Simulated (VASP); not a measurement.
# HfO2: what each functional gives, and what it costs, part 3 of 3

Aim: the band gap of HfO2 at many levels of theory on one cell, with the cost of each. The start is a cell from a database of measured crystal structures.

VASP 6.6.1, plane waves and PAW; the level of theory is named at each step.

So far, least gap on mesh and path (eV): step 2 (bands, level LDA, k 3×3×3) 3.93; step 7 (bands, level AM05, k 3×3×3) 4.04; step 8 (bands, level BLYP, k 3×3×3) 4.16; step 10 (bands, level HSE06, k 3×3×3) 5.69; step 11 (bands, level PBE + SOC) 4.09.

## Step 12: Bands with TB-mBJ + SOC

This step: TB-mBJ, spin-orbit coupling; plane waves and PAW (Hf_pv, O) (VASP 6.6.1).

The input, INCAR:

```
SYSTEM = HfO2
PREC = Accurate
ENCUT = 520
EDIFF = 1E-06
NELM = 150
ISMEAR = 0
SIGMA = 0.02
LREAL = .FALSE.
ALGO = Normal
METAGGA = MBJ
LASPH = .TRUE.
LNONCOLLINEAR = .TRUE.
MAGMOM = 0 0 0 0 0 0 0 0 0 0 0 0 0 0 0 0 0 0 0 0 0 0 0 0 0 0 0 0 0 0 0 0 0 0 0 0
NBANDS = 112
GGA_COMPAT = .FALSE.
LSORBIT = .TRUE.
LMAXMIX = 4
LORBIT = 11
LWAVE = .FALSE.
LCHARG = .FALSE.
KPAR = 8
```

The input, POSCAR:

```
HfO2
1.0
    5.1180000000      0.0000000000      0.0000000000
    0.0000000000      5.1857000000      0.0000000000
   -0.8586630598      0.0000000000      5.2138671406
Hf O
4 8
Direct
    0.2755000000      0.0397000000      0.2080000000
    0.7245000000      0.5397000000      0.2920000000
    0.7245000000      0.9603000000      0.7920000000
    0.2755000000      0.4603000000      0.7080000000
    0.4487000000      0.7581000000      0.4801000000
    0.5513000000      0.2581000000      0.0199000000
    0.5513000000      0.2419000000      0.5199000000
    0.4487000000      0.7419000000      0.9801000000
    0.0742000000      0.3316000000      0.3467000000
    0.9258000000      0.8316000000      0.1533000000
    0.9258000000      0.6684000000      0.6533000000
    0.0742000000      0.1684000000      0.8467000000
```

The input, KPOINTS:

```
Automatic mesh
0
Gamma
4 4 4
0 0 0
```

The input, KPOINTS_OPT:

```
Line mode
12
Line-mode
Reciprocal
  0.00000000   0.00000000   0.00000000 GAMMA
  0.00000000   0.00000000   0.50000000 Y

  0.00000000   0.00000000   0.50000000 Y
 -0.43273102   0.00000000   0.57260065 H

 -0.43273102   0.00000000   0.57260065 H
 -0.50000000   0.00000000   0.50000000 C

 -0.50000000   0.00000000   0.50000000 C
 -0.50000000   0.50000000   0.50000000 E

 -0.50000000   0.50000000   0.50000000 E
 -0.56726898   0.50000000   0.42739935 M1

 -0.56726898   0.50000000   0.42739935 M1
 -0.50000000   0.50000000   0.00000000 A

 -0.50000000   0.50000000   0.00000000 A
 -0.50000000   0.00000000   0.00000000 X

 -0.50000000   0.00000000   0.00000000 X
 -0.56726898   0.00000000   0.42739935 H1

 -0.43273102   0.50000000   0.57260065 M
  0.00000000   0.50000000   0.50000000 D

  0.00000000   0.50000000   0.50000000 D
  0.00000000   0.50000000   0.00000000 Z

  0.00000000   0.00000000   0.50000000 Y
  0.00000000   0.50000000   0.50000000 D
```

The projector-augmented-wave data sets are Hf_pv and O (PBE family, release 64).

Run with:

```sh
$ mpirun -np 8 vasp_ncl
```

Run time: 34 min. Hardware: 8 MPI ranks of Intel Xeon Platinum 8259CL at 2.50GHz (Skylake/Cascade Lake), shared host; peak memory 11 GiB.

Electronic bands along the path, in eV, zero at the valence-band top; v1 is the highest filled band, c1 the lowest empty one:

```csv
point,v4,v3,v2,v1,c1,c2,c3,c4
Γ,-0.24,-0.24,0.00,0.00,6.24,6.24,6.59,6.59
0.55 of the way,-0.41,-0.41,-0.23,-0.23,6.28,6.28,6.50,6.50
Y,-0.45,-0.45,-0.45,-0.45,6.36,6.36,6.36,6.36
0.45 of the way,-0.46,-0.46,-0.40,-0.40,6.12,6.12,6.33,6.33
H,-0.62,-0.62,-0.32,-0.32,5.92,5.92,6.12,6.12
0.45 of the way,-0.54,-0.54,-0.38,-0.38,5.96,5.96,6.07,6.07
C,-0.46,-0.46,-0.46,-0.46,6.01,6.01,6.01,6.01
0.45 of the way,-0.57,-0.57,-0.56,-0.56,6.03,6.03,6.07,6.07
E,-0.74,-0.74,-0.67,-0.67,6.19,6.19,6.23,6.23
0.45 of the way,-0.73,-0.73,-0.67,-0.67,6.19,6.19,6.23,6.23
M1,-0.70,-0.70,-0.65,-0.65,6.20,6.20,6.23,6.23
0.45 of the way,-0.65,-0.65,-0.63,-0.63,6.25,6.25,6.27,6.27
A,-0.55,-0.55,-0.55,-0.55,6.30,6.30,6.30,6.30
0.45 of the way,-0.59,-0.59,-0.32,-0.32,5.99,5.99,6.28,6.28
X,-0.47,-0.47,-0.07,-0.07,5.70,5.70,6.64,6.64
0.45 of the way,-0.52,-0.52,-0.06,-0.06,5.75,5.75,6.44,6.44
H1,-0.62,-0.62,-0.32,-0.32,5.92,5.92,6.12,6.12
jump to M,-0.70,-0.70,-0.65,-0.65,6.20,6.20,6.23,6.23
0.45 of the way,-0.65,-0.65,-0.60,-0.60,6.28,6.28,6.28,6.28
D,-0.66,-0.66,-0.63,-0.63,6.47,6.47,6.53,6.53
0.45 of the way,-0.55,-0.55,-0.54,-0.54,6.51,6.51,6.56,6.56
Z,-0.46,-0.46,-0.46,-0.46,6.58,6.58,6.58,6.58
jump to Y,-0.45,-0.45,-0.45,-0.45,6.36,6.36,6.36,6.36
0.45 of the way,-0.55,-0.55,-0.55,-0.55,6.39,6.39,6.43,6.43
D,-0.66,-0.66,-0.63,-0.63,6.47,6.47,6.53,6.53
```

Of the projections kept (Hf, O), the largest for each band there; the rest of the weight can lie on other orbitals:

```
point      v4      v3      v2      v1       c1       c2       c3       c4
    Γ  O 0.92  O 0.92  O 1.00  O 1.00  Hf 0.97  Hf 0.97  Hf 0.98  Hf 0.98
    Y  O 0.94  O 0.94  O 0.94  O 0.94  Hf 0.90  Hf 0.90  Hf 0.90  Hf 0.90
    H  O 0.90  O 0.90  O 0.95  O 0.95  Hf 0.92  Hf 0.92  Hf 0.93  Hf 0.93
    C  O 0.93  O 0.93  O 0.93  O 0.93  Hf 0.92  Hf 0.92  Hf 0.92  Hf 0.92
    E  O 0.88  O 0.88  O 0.89  O 0.89  Hf 0.90  Hf 0.90  Hf 0.91  Hf 0.91
   M1  O 0.89  O 0.89  O 0.89  O 0.89  Hf 0.90  Hf 0.90  Hf 0.91  Hf 0.91
```

The gap is 5.70 eV, indirect, from Γ to X. Against TB-mBJ that is -0.04 eV, on another mesh; this run took 7.7 times the core time.

## Step 13: The ladder as a table

This step: ladder of functionals on one cell; plane waves and PAW (VASP 6.6.1).

This step runs nothing: it gathers the runs above.

A gap of 0 means none; cost is the wall time of each run, as given at its step, times its ranks, without the set-up around it. Results by level, by row:

```csv
level,gap (eV),least direct gap (eV),pressure (GPa),cost (core minutes)
LDA,3.931,4.004,-9.8,18.1
PBEsol,4.009,4.082,-4.6,17.6
PBE,4.113,4.184,2.66,16.9
r2SCAN,4.62,4.688,-3.1,44.4
TB-mBJ,5.736,5.797,-,35.3
AM05,4.036,4.108,-4.56,18.1
BLYP,4.156,4.224,9.57,18.1
HSE06,5.691,5.766,-,684
PBE + SOC,4.088,4.157,2.77,91.9
TB-mBJ + SOC,5.696,5.757,-,271
```

## Step 14: What came out

```yaml
gap_lda: 3.93 eV
gap_pbesol: 4.01 eV
gap_pbe: 4.11 eV
gap_r2scan: 4.62 eV
gap_tb_mbj: 5.74 eV
gap_am05: 4.04 eV
gap_blyp: 4.16 eV
gap_hse06: 5.69 eV
gap_pbe_soc: 4.09 eV
gap_tb_mbj_soc: 5.70 eV
```

**Reading.** For HfO2, without spin-orbit coupling, the functional decides between a gap of 3.93 eV (LDA) and 5.74 eV (TB-mBJ), while across these levels the cost spans a factor of 40. HSE06 moves the gap by +1.58 eV from PBE, at about 40 times the core time, though on fewer points of the path. Spin-orbit coupling changes the PBE gap by -0.02 eV (the two runs use different meshes). Adding the spin-orbit shift of PBE (-0.02 eV) to levels run without it gives estimates of 5.67 eV for HSE06; the shift need not carry over unchanged. TB-mBJ lands +0.04 eV from HSE06 at 5.2 % of its cost. All levels use one geometry, and one mesh but for spin-orbit runs, kept coarse to afford the hybrids, so no gap here is fully converged. Costs come from a shared host, and the hybrids use PRECFOCK = Fast. These are single-particle gaps of a static lattice, without excitons or temperature.

[Lines on the potential files, build, host, timing and source positions are cut from VASP's logs without a mark.]

[Logs are printed without paths, hosts, clocks, repeated set-up lines and the standing remarks that a program may print on its own settings, such as how far it seeks lower states.]

[Hosts, paths, dates, database ids (printed as entryN), source tags and the programs' standing remarks are cut or masked in the printed files.]

[A measured line is paired with the nearest computed mode of its activity, which favours agreement.]

[In band tables of VASP the shares of atoms and orbitals are scaled to a sum of 1 inside the atoms' spheres.]
